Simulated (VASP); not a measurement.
# Sc3Cu in VASP: a series of runs

Runs on Sc3Cu. Level: PBEsol. Tasks: relaxation of the atoms, single point.

Program: VASP 6.6.1. These are calculated values, not measurements. Logs are shortened: lines on timing, memory, paths and dates and some standing lists are left out, and cuts for length are marked.

### 1 The cell of the first run

The cell holds a slab with vacuum, 4 atoms: a = 3.219 Å, b = 3.219 Å, c = 24.256 Å, α = 90.00°, β = 90.00°, γ = 120.00°.

### 2 Relaxation of the atoms, PBEsol

Input file INCAR:

```
SYSTEM = Sc3Cu
PREC = Accurate
ENCUT = 520
EDIFF = 1E-7
ISMEAR = 0
SIGMA = 0.1
LREAL = .False.
LASPH = .True.
NELM = 120
ALGO = Normal
ISIF = 2
LWAVE = .False.
LCHARG = .False.
LDIPOL = .True.
IDIPOL = 3
DIPOL = 0.5 0.5 0.512
GGA = PS
IBRION = 2
NSW = 45
EDIFFG = -0.02
GGA_COMPAT = .False.
NELMIN = 4
NELMDL = -8
KPAR = 4
```

Input file KPOINTS:

```
regular mesh
0
Gamma
  9 9 1
  0 0 0
```

Input file POSCAR:

```
Sc3Cu
1.0
    3.2186815774      0.0000000000      0.0000000000
   -1.6093407887      2.7874600127      0.0000000000
    0.0000000000      0.0000000000     24.2560850061
Sc Cu
3 1
Selective dynamics
Direct
    0.6666666667      0.3333333333      0.3504275318  F F F
    0.3333333333      0.6666666667      0.4557152572  F F F
    0.0000000000      0.0000000000      0.5608268077  F F F
    0.0000000000      0.2500000000      0.6812089716  F F T
```

Potentials or basis: VASP PAW PBE potentials, release 64 (Sc_sv, Cu).

Started as:

```console
$ cat potpaw_PBE.64/Sc_sv/POTCAR potpaw_PBE.64/Cu/POTCAR > POTCAR
$ mpirun -np 4 vasp_std > vasp.out
```

OUTCAR:

```text
SYSTEM = Sc3Cu
   PREC = Accurate
   ENCUT = 520
   EDIFF = 1E-7
   ISMEAR = 0
   LREAL = .False.
   LASPH = .True.
   NELM = 120
   ISIF = 2
   GGA = PS
   IBRION = 2
   NSW = 45
   EDIFFG = -0.02
   NELMIN = 4
   NELMDL = -8

 ion  position               nearest neighbor table
   1  0.667  0.333  0.350-   2 3.16   2 3.16   2 3.16
   2  0.333  0.667  0.456-   3 3.15   3 3.15   3 3.15   1 3.16   1 3.16   1 3.16
   3  0.000  0.000  0.561-   4 3.03   2 3.15   2 3.15   2 3.15
   4  0.000  0.250  0.681-   3 3.03

  LATTYP: Found a hexagonal cell.
 ALAT       =     3.2186815774
 C/A-ratio  =     7.5360312671

  Lattice vectors:

 A1 = (   3.2186815774,   0.0000000000,   0.0000000000)
 A2 = (  -1.6093407887,   2.7874600127,   0.0000000000)
 A3 = (   0.0000000000,   0.0000000000,  24.2560850061)

Analysis of symmetry for initial positions (statically):
=====================================================================
 Subroutine PRICEL returns:
 Original cell was already a primitive cell.

 Routine SETGRP: Setting up the symmetry group for a
 hexagonal supercell.

 Subroutine GETGRP returns: Found  1 space group operations
 (whereof  1 operations were pure point group operations)
 out of a pool of 24 trial point group operations.

The static configuration has the point symmetry C_1 .

Analysis of symmetry for dynamics (positions and initial velocities):
=====================================================================
 Subroutine PRICEL returns:
 Original cell was already a primitive cell.

 Routine SETGRP: Setting up the symmetry group for a
 hexagonal supercell.

 Subroutine GETGRP returns: Found  1 space group operations
 (whereof  1 operations were pure point group operations)
 out of a pool of 24 trial point group operations.

The dynamic configuration has the point symmetry C_1 .

Analysis of constrained symmetry for selective dynamics:
=====================================================================
 Subroutine PRICEL returns:
 Original cell was already a primitive cell.

 Routine SETGRP: Setting up the symmetry group for a
 hexagonal supercell.

[... 148 lines left out ...]

 number of electron      44.0000009 magnetization

 Free energy of the ion-electron system (eV)
  ---------------------------------------------------
  ext. energy  EPLUGINS =         0.00000000
  ---------------------------------------------------
  free energy    TOTEN  =       -21.33103728 eV

  energy without entropy =      -21.29208246  energy(sigma->0) =      -21.31155987

------------------------ aborting loop because EDIFF is reached ----------------------------------------

  FORCE on cell =-STRESS in cart. coord.  units (eV):
  Direction    XX          YY          ZZ          XY          YZ          ZX
  --------------------------------------------------------------------------------------
  -------------------------------------------------------------------------------------
  Total       -2.8171015     -2.6826859     -2.9708896     -0.0408995      0.2290872     -0.1329394
  in kB      -20.7398545    -19.7502706    -21.8720619     -0.3011069      1.6865688     -0.9787168
  external PRESSURE =     -20.7873957 kB  Pullay stress =       0.0000000 kB
[... 209 lines left out ...]
  FREE ENERGIE OF THE ION-ELECTRON SYSTEM (eV)
  ---------------------------------------------------
  free  energy   TOTEN  =       -21.7352245174 eV

  energy  without entropy=      -21.6953857742  energy(sigma->0) =      -21.71530515

 dipolmoment           0.000000      0.000000     -0.023809 electrons x Angstroem

--------------------------------------- Ionic step        7  -------------------------------------------

 number of electron      44.0000007 magnetization

------------------------ aborting loop because EDIFF is reached ----------------------------------------

 vacuum level on the upper side and lower side of the slab       (xc-potential included)         0.076        -0.096

  FORCE on cell =-STRESS in cart. coord.  units (eV):
  Direction    XX          YY          ZZ          XY          YZ          ZX
  --------------------------------------------------------------------------------------
  -------------------------------------------------------------------------------------
  Total       -2.5880510     -2.0402040      0.1191433     -0.2895378      1.1447574     -0.6558660
  in kB      -19.0535563    -15.0202377      0.8771482     -2.1316137      8.4278477     -4.8285677
  external PRESSURE =     -11.0655486 kB  Pullay stress =       0.0000000 kB
[... 25 lines left out ...]
--------------------------------------- Ionic step        8  -------------------------------------------

 number of electron      44.0000013 magnetization

 dipolmoment           0.000000      0.000000      0.008841 electrons x Angstroem

 Free energy of the ion-electron system (eV)
  ---------------------------------------------------
  ext. energy  EPLUGINS =         0.00000000
  ---------------------------------------------------
  free energy    TOTEN  =       -21.74927158 eV

  energy without entropy =      -21.70868137  energy(sigma->0) =      -21.72897648

 E-fermi :  -0.5774     XC(G=0):  -4.8730

 val. band max:       -0.5824640773   @ k =  -0.1111  -0.4444   0.0000
 cond. band min:      -0.5708270026   @ k =   0.1111   0.3333   0.0000
 fundamental gap:      0.0116370747
 Fermi energy:        -0.5774470202

 k-point     1 :       0.0000    0.0000    0.0000
  band No.  band energies     occupation
      1     -50.0696      2.00000
      2     -49.8098      2.00000
      3     -49.4708      2.00000
      4     -28.8846      2.00000
      5     -28.6326      2.00000
      6     -28.5856      2.00000
[... 685 lines left out ...]
     25       0.2499      0.00000
     26       0.6487      0.00000

 [... further k-points ...]

------------------------ aborting loop because EDIFF is reached ----------------------------------------

 vacuum level on the upper side and lower side of the slab       (xc-potential included)        -0.068        -0.235

  FORCE on cell =-STRESS in cart. coord.  units (eV):
  Direction    XX          YY          ZZ          XY          YZ          ZX
  --------------------------------------------------------------------------------------
  -------------------------------------------------------------------------------------
  Total       -2.6053468     -2.0814636     -0.1006325     -0.2712884      1.0821975     -0.6205404
  in kB      -19.1808899    -15.3239964     -0.7408694     -1.9972589      7.9672736     -4.5684963
  external PRESSURE =     -11.7485852 kB  Pullay stress =       0.0000000 kB
[... 19 lines left out ...]
  FREE ENERGIE OF THE ION-ELECTRON SYSTEM (eV)
  ---------------------------------------------------
  free  energy   TOTEN  =       -21.7492715822 eV

  energy  without entropy=      -21.7086813742  energy(sigma->0) =      -21.72897648

 reached required accuracy - stopping structural energy minimisation

 vacuum level on the upper side and lower side of the slab         3.133         2.961
```

Run time: 27 min. Hardware: 4 MPI ranks of Intel Xeon Platinum 8259CL at 2.50GHz (Skylake/Cascade Lake), shared host; peak memory 0.47 GiB.

What came out:

| Item | Value |
| --- | --- |
| Free energy | -21.7493 eV |
| Energy gained by relaxing | 104.6 meV/atom |
| Ionic steps | 8 |
| Band gap on the k mesh | zero (bands 22 and 23 overlap by 0.14 eV) |

Step by step:
```tsv
step	energy change (eV)	largest force on free atoms (eV/Å)	pressure (GPa)
1	0.0000	0.9365	-2.08
2	-0.0423	0.9330	-2.06
3	-0.1663	0.8866	-1.97
4	-0.3682	0.5288	-1.60
5	0.0107	2.8441	0.59
6	-0.4042	0.3073	-1.41
7	-0.4175	0.0812	-1.11
8	-0.4182	0.0126	-1.17
```

Final structure:
```cif
data_structure
_symmetry_space_group_name_H-M 'P 1'
_symmetry_Int_Tables_number 1
_cell_length_a 3.2187
_cell_length_b 3.2187
_cell_length_c 24.2561
_cell_angle_alpha 90.000
_cell_angle_beta 90.000
_cell_angle_gamma 120.000
_cell_volume 217.62
loop_
_atom_site_label
_atom_site_type_symbol
_atom_site_fract_x
_atom_site_fract_y
_atom_site_fract_z
_atom_site_occupancy
Sc1 Sc 0.66667 0.33333 0.35043 1
Sc2 Sc 0.33333 0.66667 0.45572 1
Sc3 Sc 0.00000 0.00000 0.56083 1
Cu1 Cu 0.00000 0.25000 0.65561 1
```

Caveat: the PAW data sets were made with another functional, which shifts forces and pressure a little.

### 3 Single point, PBEsol

Input file INCAR:

```
  PREC = Accurate
  ENCUT = 520
  EDIFF = 1E-6
  ISMEAR = 0
  SIGMA = 0.1
  LREAL = F
  LASPH = T
  NELM = 120
  ALGO = Normal
  ISIF = 2
  LWAVE = F
  LCHARG = T
  LDIPOL = T
  IDIPOL = 3
  DIPOL = 0.5 0.5 0.506
  GGA = PS
  LELF = T
  LVHAR = T
  LVACPOTAV = T
  NBANDS = 30
  GGA_COMPAT = F
  NELMDL = -8
```

Input file KPOINTS:

```
regular mesh
0
Gamma
  9 9 1
```

Input file POSCAR:

```
Sc3Cu
1.0
    3.2186815774      0.0000000000      0.0000000000
   -1.6093407887      2.7874600127      0.0000000000
    0.0000000000      0.0000000000     24.2560850061
Sc Cu
3 1
Direct
    0.6666666667      0.3333333333      0.3504275318
    0.3333333333      0.6666666667      0.4557152572
    0.0000000000      0.0000000000      0.5608268077
    0.0000000000      0.2500000000      0.6550561918
```

Potentials or basis: VASP PAW PBE potentials, release 64 (Sc_sv, Cu).

Started as:

```console
$ cat potpaw_PBE.64/Sc_sv/POTCAR potpaw_PBE.64/Cu/POTCAR > POTCAR
$ mpirun -np 1 vasp_std > vasp.out
```

Run time: 17 min. Hardware: 1 thread of Oxide Virtual Turin-like, shared host; peak memory 0.41 GiB.

Results (log left out):

```
Free energy            : -21.7491 eV
Largest force          : 0.610 eV/Å
Band gap on the k mesh : zero (bands 22 and 23 overlap by 0.14 eV)
```

Forces in eV/Å, atoms in the order of the input:
```
Sc   0.004 -0.001  0.082
Sc  -0.023  0.015 -0.154
Sc   0.316 -0.521  0.029
Cu  -0.297  0.506  0.043
```

Levels at points of the mesh, in eV from the Fermi level:
```tsv
k point	band 19	band 20	band 21	band 22	band 23	band 24	band 25	band 26
(0.00, 0.00, 0.00)	-2.23	-2.18	-1.81	0.03	0.71	0.98	1.42	1.42
```

Caveat: the PAW data sets were made with another functional, which shifts forces and pressure a little.
